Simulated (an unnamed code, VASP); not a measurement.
# CoTe2 (Mattagamite) in two plane-wave programs, part 2 of 2

Wanted: the spread between two codes on one cell, functional and k mesh. The cell is taken from a series of runs on this material, whose earlier steps may have relaxed, scaled, displaced or heated it; both programs get it as it stands.

VASP 6.6.1 and the unnamed code.

So far: The starting structure; VASP: relaxation of cell and atoms, PBEsol with D3(BJ).

### Step 3. The unnamed code: relaxation of cell and atoms, PBEsol with D3(BJ)

Level of this step: the unnamed code beside VASP: Kohn-Sham DFT, plane waves, PBEsol with D3(BJ) (unnamed code).

The unnamed code runs on its default PAW (the set named soft_2) files.

The same cell, functional, mesh and smearing now go to the unnamed code, which takes its cutoff from its data sets.

The input, input.yaml:

```yaml
crystal:
  lattice:
    - [5.1909060024, 0.0, 0.0]
    - [0.0, 6.1210987593, 0.0]
    - [0.0, 0.0, 3.8160197432]
  atoms:
    - { symbol: Co, position: [0.0, 0.0, 0.0] }
    - { symbol: Co, position: [0.5, 0.5, 0.5] }
    - { symbol: Te, position: [0.2290066072, 0.3598450444, 0.0] }
    - { symbol: Te, position: [0.2709933928, 0.8598450444, 0.5] }
    - { symbol: Te, position: [0.7709933928, 0.6401549556, 0.0] }
    - { symbol: Te, position: [0.7290066072, 0.1401549556, 0.5] }
kpoints:
  mp_grid: { grid: [6, 6, 8] }
hamiltonian:
  xc: pbesol
  dispersion: d3bj
scf:
  occupations: { method: methfessel_paxton, width: 0.15 }
output:
  forces: true
  stress: true
  eigenvalues: true
relax:
  adjacent_minimum: "off"
  f_tol: 0.001
  max_steps: 60
  cell: { stress_tol: 0.01 }
```

On the command line:

```bash
> dft run input.yaml --threads 16 --pin off --max-ram 61440MiB --backend cuda --events-out ev --progress --plain --runs-dir out
```

Numbers of over 12 decimals in the logs are rounded to 6 here.

What it wrote:

```text
Engine: dft, aarch64-unknown-linux-gnu
Pseudopotentials: kind: paw
Pseudopotential: Co, paw, valence charge 17, recommended cutoff 420 eV (normal), Co.paw
Pseudopotential: Te, paw, valence charge 16, recommended cutoff 420 eV (normal), Te.paw
Functional definition: PBEsol
  exchange = pbesol_x
  correlation = pbesol_c
device memory: the entry about to start is reckoned to put 7.1 GiB on a device that reports 182.5 GiB free
GPU FFT provider: cuFFT
GPU libraries: cuBLAS 13.8.1, cuFFT 12.4.0, cuSOLVER 12.3.2
GPU matrix products: emulated (plane waves: as basis.precision tells), large ones in fixed point in workspaces of 1.00 GiB
Crystal: 6 atoms, lattice volume = 121.250 Å³
Basis set: ecut = 420 eV, 2381 PW (Γ), exchange–correlation on 72×90×54 points (8 copies of the dense FFT grid, shifted against one another)
Bands: 59, of which v1, the nominal top of the filled ones, is band 49 counted from 1 (48 counted from 0)
Symmetry: 8 space group operations
Space group: Pnnm (ITA 58), of the structure as read, at distance tolerance 4.9e-5 Å
k-points: 80 of 288
Non-local potential: Co, projectors of the file, l = 0: 3, l = 1: 2, l = 2: 3, l = 3: 1
Non-local potential: Te, projectors of the file, l = 0: 2, l = 1: 2, l = 2: 2, l = 3: 2
PAW form: soft (Blöchl's): semilocal exchange-correlation on the pseudo side does not see the compensation charge
PAW frozen core: Co, regenerated for the run's functional, and the local potential with it (the file was generated under x = pbe(κ = 0.804, μ = 0.219515), c = pbe(β = 0.066725))
PAW frozen core: Te, regenerated for the run's functional, and the local potential with it (the file was generated under x = pbe(κ = 0.804, μ = 0.219515), c = pbe(β = 0.066725))
PAW one-centre angular grid: Co, 590 points (default); XC on 64 Gauss nodes
PAW one-centre angular grid: Te, 590 points (default); XC on 64 Gauss nodes
Initial density: superposition of atomic densities (neutral atoms: chi_scale 0, normalization atom), corrected by the library's trained network
Initial wavefunctions: pseudopotential atomic-orbital guess
GPU buffer pool allocated for 43740 grid points (all kernels)
GPU transforms: local potential and band sums: pruned to the plane-wave sphere, on 36×45×25
Functional: x = pbesol(κ = 0.804, μ = 0.123457), c = pbesol(β = 0.046)
SCF iter   1: F=—  HF=-37796.345513 eV  |F-HF|=—  |Δ(HF+E_count)|=         —  Δρ=1.23e-2  dr2=8.53e-2  ethr=1.77e-3  ⟨swp⟩=8.4  Hψ=18629  notcnv=0
preconditioner: auto → Kerker (q_TF=auto, 2.633 Å⁻¹)  [metal: Δε(μ)=0.002 eV  Ē_g=8.200 eV  σ=0.150 eV  W_gap=0.01  n_scr=42 (ndim 8)  ℏωp=21.9 eV  f_vac=0.004  D(μ)=6.35/eV (n_scr^D=54)]
SCF iter   2: F=—  HF=-37796.330710 eV  |F-HF|=—  |Δ(HF+E_count)|=   1.48e-2  S|Δr|=    0.00e0  Δρ=4.06e-3  dr2=9.67e-3  ethr=8.70e-5  ⟨swp⟩=2.0  Hψ=6146  notcnv=0
SCF iter   3: F=—  HF=-37796.330223 eV  |F-HF|=—  |Δ(HF+E_count)|=   4.87e-4  S|Δr|=    0.00e0  Δρ=8.62e-4  dr2=5.42e-4  ethr=9.87e-6  ⟨swp⟩=2.2  Hψ=6230  notcnv=0
SCF iter   4: F=—  HF=-37796.330804 eV  |F-HF|=—  |Δ(HF+E_count)|=   5.81e-4  S|Δr|=    0.00e0  Δρ=2.19e-4  dr2=6.48e-5  ethr=5.53e-7  ⟨swp⟩=2.0  Hψ=5938  notcnv=0
SCF iter   5: F=—  HF=-37796.330483 eV  |F-HF|=—  |Δ(HF+E_count)|=   3.21e-4  S|Δr|=    0.00e0  Δρ=1.32e-4  dr2=1.72e-5  ethr=6.61e-8  ⟨swp⟩=2.0  Hψ=6231  notcnv=0
SCF iter   6: F=—  HF=-37796.330482 eV  |F-HF|=—  |Δ(HF+E_count)|=   1.05e-6  S|Δr|=    0.00e0  Δρ=3.74e-5  dr2=1.65e-6  ethr=1.75e-8  ⟨swp⟩=2.1  Hψ=5577  notcnv=0
SCF iter   7: F=—  HF=-37796.330482 eV  |F-HF|=—  |Δ(HF+E_count)|=   6.50e-9  S|Δr|=    0.00e0  Δρ=1.49e-5  dr2=4.15e-7  ethr=1.69e-9  ⟨swp⟩=1.2  Hψ=4641  notcnv=0
SCF iter   8: F=-37796.330481 eV  HF=-37796.330482 eV  |F-HF|=1.27e-8  |Δ(HF+E_count)|=   3.52e-8  S|Δr|=    0.00e0  Δρ=3.55e-6  dr2=2.44e-8  ethr=1.02e-10  ⟨swp⟩=8.8  Hψ=26132  notcnv=0
SCF 1 converged in 8 iterations: F = -37796.330481 eV  dr2 = 2.44e-8
  greatest PAW one-centre occupation: 1.001 electrons in one spin orbital (limit 2), on the Co atom at site 1 (counted from 0), in its partial waves of l = 1
relax step   1: F+E_penalty+E_count = -37796.33048149 eV  Δ(F+E_penalty+E_count) = +0.000e0 eV  max|allowed force component| = 4.277e-3 eV/Å  Δτ_max = 0.0000 Å  P = -0.011 GPa  Ω = 121.250 Å³  (8 SCF iters, dr2 threshold 1.00e-7 eV, accepted)
[...]
relax step   3: F+E_penalty+E_count = -37796.33049275 eV  Δ(F+E_penalty+E_count) = -1.126e-5 eV  max|allowed force component| = 3.016e-4 eV/Å  Δτ_max = 0.0006 Å  P = -0.001 GPa  Ω = 121.244 Å³  energy of the carried Pulay correction = +2.470e-6 eV  (9 SCF iters, accepted)
[...]
relax step   4: F+E_penalty+E_count = -37796.33048659 eV  Δ(F+E_penalty+E_count) = +6.166e-6 eV  max|allowed force component| = 3.014e-4 eV/Å  Δτ_max = 0.0000 Å  P = -0.001 GPa  Ω = 121.244 Å³  stress off target by 3.91e-3 GPa  SCF on the basis re-selected at this cell (its energy is not comparable with the rows above)  (5 SCF iters)
basis re-selected at this cell: Δ(F+E_penalty+E_count) = +6.166e-6 eV, ΔP = +0.000 GPa vs the last step (what re-selecting the basis moved, of the pressure what is left beyond the Pulay correction that the steps carried, after the strain that the cell walked since its last selection, with what the two solves' SCF thresholds leave and, on support functions, any second-order correction that the steps lacked; it is no m [...]
SCF converged after 5 iterations
Stability not checked: this state was not tested for a lower state beside it, because cold or Methfessel-Paxton smearing, or corrected tetrahedra, fill the levels in a way that the test cannot read (fill_not_monotonic; see scf.lower_state_search)
Free energy (F): -37796.330487 eV
Harris-Foulkes:  -37796.330487 eV  (|F-HF|=7.28e-12)
Internal energy: -37796.322173 eV  (E = F + TS)
E sigma→0 (E₀):  -37796.328408 eV
Entropy (-TS):   -0.008313 eV (-1.386 meV/atom)
Fermi energy:    14.744450 eV
--- Per-component energies (eV) ---
  E_band       = -1348.317484
  E_kinetic    = 1646.694995
  E_local      = -11278.393846  (includes V_loc(G=0)·N_el)
  E_nonlocal   = -308.625657
  E_hartree    = 5968.446993
  E_xc         = -815.046042
  E_vxc        = -833.925870  (∫ρ·V_xc dr)
  E_paw        = -21313.233557  (= ΣΔE_a)
  E_vpaw       = -2510.960393  (= ΣTr[D̂ρ^β])
  E_aug_tail   = -0.000639  (compensation charges beyond the density's cutoff)
  E_ewald      = -11695.070662
  E_disp       = -2.969858  (pairwise vdW)
  E_core_change = 1.876099  (= ΣΔE_core)
  E_smearing   = -0.008313  (= −TS)
  E_closure    = 0.000000  (closes the sum)
  Σ components = -37796.330487   (vs F -37796.330487, Δ=0.00e0)
--- Forces (eV/Å), atoms counted from 1 ---
  atom   1  Co     0.00000000    -0.00000000     0.00000000
  atom   2  Co     0.00000000    -0.00000000     0.00000000
  atom   3  Te     0.00001359     0.00030142     0.00000000
  atom   4  Te    -0.00001359     0.00030142     0.00000000
  atom   5  Te    -0.00001359    -0.00030142    -0.00000000
  atom   6  Te     0.00001359    -0.00030142    -0.00000000
  max |Σ_I F_I| component: 0.00e0 eV/Å
--- Stress (GPa, compression-positive) ---
       -0.000429      -0.000000      -0.000000
       -0.000000       0.000647      -0.000000
       -0.000000      -0.000000      -0.003906
  P = ⅓ Tr σ = -0.0012 GPa (-0.012 kbar)
--- Band table (eV; the first three rows and the last of 80) ---
  k-point 0: bands = [... 45 lower, 13.1596, 13.3976, 14.2853, 14.3883, 15.8011, 16.5511, 16.8168, 17.0201, ... 6 higher]
  k-point 1: bands = [... 45 lower, 12.9093, 13.5015, 14.0701, 14.4993, 15.1818, 16.0217, 16.7094, 16.7530, ... 6 higher]
  k-point 2: bands = [... 45 lower, 12.9612, 13.5499, 13.6799, 14.6982, 14.7656, 14.8537, 16.1066, 16.3594, ... 6 higher]
  k-point 79: bands = [... 45 lower, 13.1702, 13.3366, 13.3366, 15.1768, 15.1768, 15.5265, 15.5265, 15.9039, ... 6 higher]
--- Relaxed structure (3 steps of the walk, 2 accepted, 1 SCFs on fresh bases) ---
  F+E_penalty+E_count = -37796.33048659 eV   max|allowed force component| = 3.014e-4 eV/Å   (the final SCF, on the basis selected at the relaxed cell)
  cell:  # Å, volume = 121.2442 Å³
    - [5.192294, 0, 0]
    - [0, 6.119526, -1.0812944277679433e-19]
    - [0, 0, 3.815786]
  atoms:
    - { symbol: Co, position: [0, 0, 0] }
    - { symbol: Co, position: [0.5, 0.5, 0.5] }
    - { symbol: Te, position: [0.228999, 0.359941, 0] }
    - { symbol: Te, position: [0.271001, 0.859941, 0.5] }
    - { symbol: Te, position: [0.771001, 0.640059, 0] }
    - { symbol: Te, position: [0.728999, 0.140059, 0.5] }
```

Wall time 4.6 s (1 × NVIDIA GB200 with 16 threads of Arm Neoverse V2, shared host); peak memory 1.1 GiB.

The column dr2 measures how far the density is from self-consistency, as an energy; F and HF (Harris–Foulkes) agree once it is small.

### Step 4. Differences

Known differences besides the potentials themselves: the data sets hold 98 valence electrons in the unnamed code (on its default PAW (the set named soft_2) files) and 42 in VASP; the cutoff is 420 eV in the unnamed code and 600 eV in VASP; the unnamed code makes its cores anew for this functional, VASP keeps those of its PBE data sets; the unnamed code adds a Pulay correction to the stress that steers its cell, VASP none. Total energies have different zeros and are not compared.

The two programs side by side:

```csv
quantity,unnamed code,VASP,difference
volume (Å³),121.24,121.20,+0.04 %
"edge a after relaxation, in the typed setting (Å)",5.192,5.192,+0.01 %
"edge b after relaxation, in the typed setting (Å)",6.120,6.121,-0.02 %
"edge c after relaxation, in the typed setting (Å)",3.816,3.814,+0.04 %
```

### Step 5. Results

```json
{
 "difference in edge c after relaxation, in the typed setting (relaxation of cell and atoms, PBEsol with D3(BJ))": "0.039 %"
}
```

What this shows: The difference in edge c after relaxation, in the typed setting is 0.039 % (relaxation of cell and atoms, PBEsol with D3(BJ)), within the 1.2 % picked in this series as the mark of a large difference, as far as the stopping tolerances let one tell. The data sets hold unlike numbers of valence electrons (98 in the unnamed code and 42 in VASP), so part of the differences may come from the potentials. How closely two codes agree says nothing of how well the functional describes the real material.

[Lines on the potential files, build, host, timing and source positions are cut from VASP's logs without a mark.]

[Logs are printed without paths, hosts, clocks, repeated set-up lines and the standing remarks that a program may print on its own settings, such as how far it seeks lower states.]

[Hosts, paths, dates, database ids (printed as entryN), source tags and the programs' standing remarks are cut or masked in the printed files.]

[VASP runs that did not converge can be left out without a line of their own.]
